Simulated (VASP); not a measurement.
In2Bi, 3 atoms in the cell. It takes space group P-6m2 (No. 187, hexagonal). Conventional cell: a = 5.482 Å, b = 5.482 Å, c = 3.354 Å, α = 90.00°, β = 90.00°, γ = 120.00°. In (site symmetry -6m2) has 3 Bi at 3.17 Å and 8 In at 3.35 to 3.58 Å as nearest neighbours. In (site symmetry -6m2) has 8 In at 3.35 to 3.58 Å and 6 Bi at 3.58 Å as nearest neighbours. Bi (site symmetry -6m2) is surrounded by 9 In at 3.17 to 3.58 Å and 2 Bi at 3.35 Å. Measurements of this composition are mostly on another form, of space group No. 194.

* Program: VASP 6.6.1
* Task: single point
* Functional: PBE
* Potentials or basis: VASP PAW PBE potentials, release 64 (In_d, Bi_d)
* Cutoff: 520 eV
* k mesh: 3 × 3 × 4
* Occupations: gaussian, width 0.1 eV
* Spin: no spin polarisation
* Dipole correction: no
* Further INCAR settings: ALGO = Normal; EDIFF = 1e-06; NBANDS = 28

Potentials or basis: VASP PAW PBE potentials, release 64 (In_d, Bi_d).

Command:

```bash
$ cat potpaw_PBE.64/In_d/POTCAR potpaw_PBE.64/Bi_d/POTCAR > POTCAR
$ mpirun -np 1 vasp_std > vasp.out
```

Hardware: 1 thread of Intel(R) Xeon(R) Platinum 8259CL CPU @ 2.50GHz (Skylake/Cascade Lake), with other jobs on the host.

Estimate the wall time of this run.

It took 18 s on 1 thread of Intel(R) Xeon(R) Platinum 8259CL CPU @ 2.50GHz (Skylake/Cascade Lake) (shared host), peak memory 0.22 GiB. Counts: scf iterations 11, k points 9.
